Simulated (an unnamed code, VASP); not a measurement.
# Ti5Ge4 (Pnma): VASP beside the unnamed code, part 2 of 2

One calculation is typed for both programs; each brings its own data sets. How far apart do they land? Of the first pair: The structure shown is the start of the unnamed-code relaxation below; VASP solves that cell, so the two are compared at the walk's first step.

VASP 6.6.1 and the unnamed code.

So far. Step 3 (VASP: single point, PBEsol, start cell, pair 1): The run ends at a pressure of -3.46 GPa, with forces up to 0.12 eV/Å.

## (4) Comparison

Known differences besides the potentials themselves: the cutoff is 420 eV in the unnamed code and 410 eV in VASP (PREC = Accurate, projectors in real space); the unnamed code makes its cores anew for this functional, VASP keeps those of its PBE data sets. Total energies have different zeros and are not compared.

Forces on 7 of the 36 atoms, those with the largest forces and the largest differences (eV/Å; atoms numbered as in POSCAR):

```
atom        unnamed x, y, z           VASP x, y, z
 Ti1  -0.008, 0.000, -0.113  -0.001, 0.000, -0.123
 Ti2   -0.008, 0.000, 0.113   -0.001, 0.000, 0.123
 Ti3    0.008, 0.000, 0.113    0.001, 0.000, 0.123
 Ti4   0.008, 0.000, -0.113   0.001, 0.000, -0.123
Ge25   0.068, 0.000, -0.047   0.068, 0.000, -0.045
Ge26    0.068, 0.000, 0.047    0.068, 0.000, 0.045
Ge27   -0.068, 0.000, 0.047   -0.068, 0.000, 0.045
```

The forces differ by 2.8 meV/Å r.m.s., which is 7.1 % of the r.m.s. force of 0.039 eV/Å (both taken over all components).

## (5) the unnamed code: relaxation, PBEsol

This run makes the geometry at which the two programs are then compared. The cell compared in this pair holds 562.29 Å³, against 575.30 Å³ for the pair before.

The structure compared here is the end of the unnamed-code relaxation.

This is the run of step 2 again, met here at its other cell.

## (6) VASP: single point, PBEsol, relaxed cell, pair 2

The same cell, functional, mesh and smearing now go to VASP, with its own data sets.

INCAR

```
SYSTEM = Ti5Ge4
PREC = Accurate
ENCUT = 500
EDIFF = 1E-06
NELM = 120
ISMEAR = -1
SIGMA = 0.05
LREAL = Auto
ALGO = Normal
GGA = PS
NBANDS = 272
LASPH = .TRUE.
LORBIT = 11
LWAVE = .FALSE.
LCHARG = .FALSE.
ISIF = 2
GGA_COMPAT = .FALSE.
KPAR = 4
```

POSCAR

```
Ti5Ge4
1.0
    6.6038282514      0.0000000000      0.0000000000
    0.0000000000     12.7090586379      0.0000000000
    0.0000000000      0.0000000000      6.6996761260
Ti Ge
20 16
Direct
    0.8274130264      0.7500000000      0.4948015693
    0.3274130264      0.7500000000      0.0051984307
    0.1725869736      0.2500000000      0.5051984307
    0.6725869736      0.2500000000      0.9948015693
    0.6494003050      0.6261059579      0.1661584036
    0.1494003050      0.8738940421      0.3338415964
    0.3505996950      0.1261059579      0.8338415964
    0.8505996950      0.3738940421      0.6661584036
    0.3505996950      0.3738940421      0.8338415964
    0.8505996950      0.1261059579      0.6661584036
    0.6494003050      0.8738940421      0.1661584036
    0.1494003050      0.6261059579      0.3338415964
    0.4862046757      0.5935002906      0.6778804433
    0.9862046757      0.9064997094      0.8221195567
    0.5137953243      0.0935002906      0.3221195567
    0.0137953243      0.4064997094      0.1778804433
    0.5137953243      0.4064997094      0.3221195567
    0.0137953243      0.0935002906      0.1778804433
    0.4862046757      0.9064997094      0.6778804433
    0.9862046757      0.5935002906      0.8221195567
    0.6826229053      0.7500000000      0.8469456692
    0.1826229053      0.7500000000      0.6530543308
    0.3173770947      0.2500000000      0.1530543308
    0.8173770947      0.2500000000      0.3469456692
    0.4544130381      0.7500000000      0.3902004955
    0.9544130381      0.7500000000      0.1097995045
    0.5455869619      0.2500000000      0.6097995045
    0.0455869619      0.2500000000      0.8902004955
    0.6920258463      0.4601986900      0.9634288214
    0.1920258463      0.0398013100      0.5365711786
    0.3079741537      0.9601986900      0.0365711786
    0.8079741537      0.5398013100      0.4634288214
    0.3079741537      0.5398013100      0.0365711786
    0.8079741537      0.9601986900      0.4634288214
    0.6920258463      0.0398013100      0.9634288214
    0.1920258463      0.4601986900      0.5365711786
```

KPOINTS

```
Automatic mesh
0
Gamma
6 3 6
0 0 0
```

The projector-augmented-wave data sets are Ti_sv and Ge_d (PBE family, release 64).

Launch:

```bash
$ mpirun -np 4 vasp_std
```

Numbers of over 12 decimals in the logs are rounded to 6 here.

Log:

```text
[banner, memory and clock lines left out]
running    4 mpi-ranks, on    1 nodes
[...]
[... a notice as in an earlier step ...]

 LDA part: xc-table for (Slater+PW92), standard interpolation
 POSCAR, INCAR and KPOINTS ok, starting setup
[...]
entering main loop
       N       E                     dE             d eps       ncg     rms          rms(c)
DAV:   1     0.888101572762E+04    0.88810E+04   -0.16866E+05 18672   0.392E+03
DAV:   2     0.203740878211E+04   -0.68436E+04   -0.66440E+04 17408   0.114E+03
DAV:   3     0.153420320109E+03   -0.18840E+04   -0.18118E+04 17664   0.378E+02
DAV:   4    -0.261889803917E+03   -0.41531E+03   -0.39956E+03 23744   0.148E+02
[...]
DAV:  16    -0.273536706497E+03   -0.15655E-04   -0.82136E-05 23584   0.306E-02    0.205E-02
DAV:  17    -0.273536696768E+03    0.97291E-05   -0.21522E-05 20432   0.182E-02    0.890E-03
DAV:  18    -0.273536697202E+03   -0.43420E-06   -0.57333E-06 17224   0.901E-03
   1 F= -.27353670E+03 E0= -.27345494E+03  d E =-.163509E+00
```

From OUTCAR (step 6):

```text
  Total        0.1515948     -0.0777860      0.0249926      0.0000000      0.0000000      0.0000000
  in kB        0.4319486     -0.2216405      0.0712129      0.0000000      0.0000000      0.0000000
  external PRESSURE =       0.0938403 kB  Pullay stress =       0.0000000 kB

 POSITION                                       TOTAL-FORCE (eV/Angst)
 -----------------------------------------------------------------------------------
      5.46409      9.53179      3.31501        -0.003444     -0.000000     -0.027742
      2.16218      9.53179      0.03483        -0.003444     -0.000000      0.027742
      1.13973      3.17726      3.38467         0.003444     -0.000000      0.027742
      4.44165      3.17726      6.66485         0.003444     -0.000000     -0.027742
      4.28853      7.95722      1.11321         0.014232      0.009519      0.021212
      0.98661     11.10637      2.23663         0.014232     -0.009519     -0.021212
      2.31530      1.60269      5.58647        -0.014232      0.009519     -0.021212
      5.61721      4.75184      4.46305        -0.014232     -0.009519      0.021212
      2.31530      4.75184      5.58647        -0.014232     -0.009519     -0.021212
      5.61721      1.60269      4.46305        -0.014232      0.009519      0.021212
      4.28853     11.10637      1.11321         0.014232     -0.009519      0.021212
      0.98661      7.95722      2.23663         0.014232      0.009519     -0.021212
      3.21081      7.54283      4.54158         0.035613      0.000715      0.004373
      6.51273     11.52076      5.50793         0.035613     -0.000715     -0.004373
[...]
-----------------------------------------------------------------------------------
    total drift:                                0.000000      0.000000     -0.000000

  FREE ENERGIE OF THE ION-ELECTRON SYSTEM (eV)
  ---------------------------------------------------
  free  energy   TOTEN  =      -273.5366972025 eV

  energy  without entropy=     -273.3731877700  energy(sigma->0) =     -273.45494249

[... 1 part as in an earlier step ...]

[... 2 further parts left out ...]
[key lines of the parts left out:]
E-fermi :   8.8442
```

The run ends at a pressure of 0.01 GPa, with forces up to 0.036 eV/Å.

## (7) Comparison

What differs besides the data sets and the points named for the pairs above, as far as they apply: the cutoff is 420 eV in the unnamed code and 500 eV in VASP (PREC = Accurate, projectors in real space); the unnamed code's pressure holds a Pulay correction, VASP's none. Total energies have different zeros and are not compared.

Compared:

```
      quantity  unnamed  VASP  difference
pressure (GPa)   -0.01  0.01       -0.02
```

The largest component of a force difference here is 33 meV/Å.

## (8) Outcome

```json
{
  "r.m.s. force difference (single point, PBEsol, start cell, pair 1)": "2.8 meV/Å",
  "difference in pressure (single point, PBEsol, relaxed cell, pair 2)": "-0.023 GPa",
  "r.m.s. force difference (single point, PBEsol, relaxed cell, pair 2)": "12 meV/Å"
}
```

What this shows: The r.m.s. force difference is 12 meV/Å (single point, PBEsol, relaxed cell, pair 2), at about the 12 meV/Å picked in this series as the mark of a large difference. Such differences can come from data sets, numerical settings and the points named under the comparisons, not from the functional's error against experiment.

[Lines on the potential files, build, host, timing and source positions are cut from VASP's logs without a mark.]

[Logs are printed without paths, hosts, clocks, repeated set-up lines and the standing remarks that a program may print on its own settings, such as how far it seeks lower states.]

[Hosts, paths, dates, database ids (printed as entryN), source tags and the programs' standing remarks are cut or masked in the printed files.]

[VASP runs that did not converge can be left out without a line of their own.]
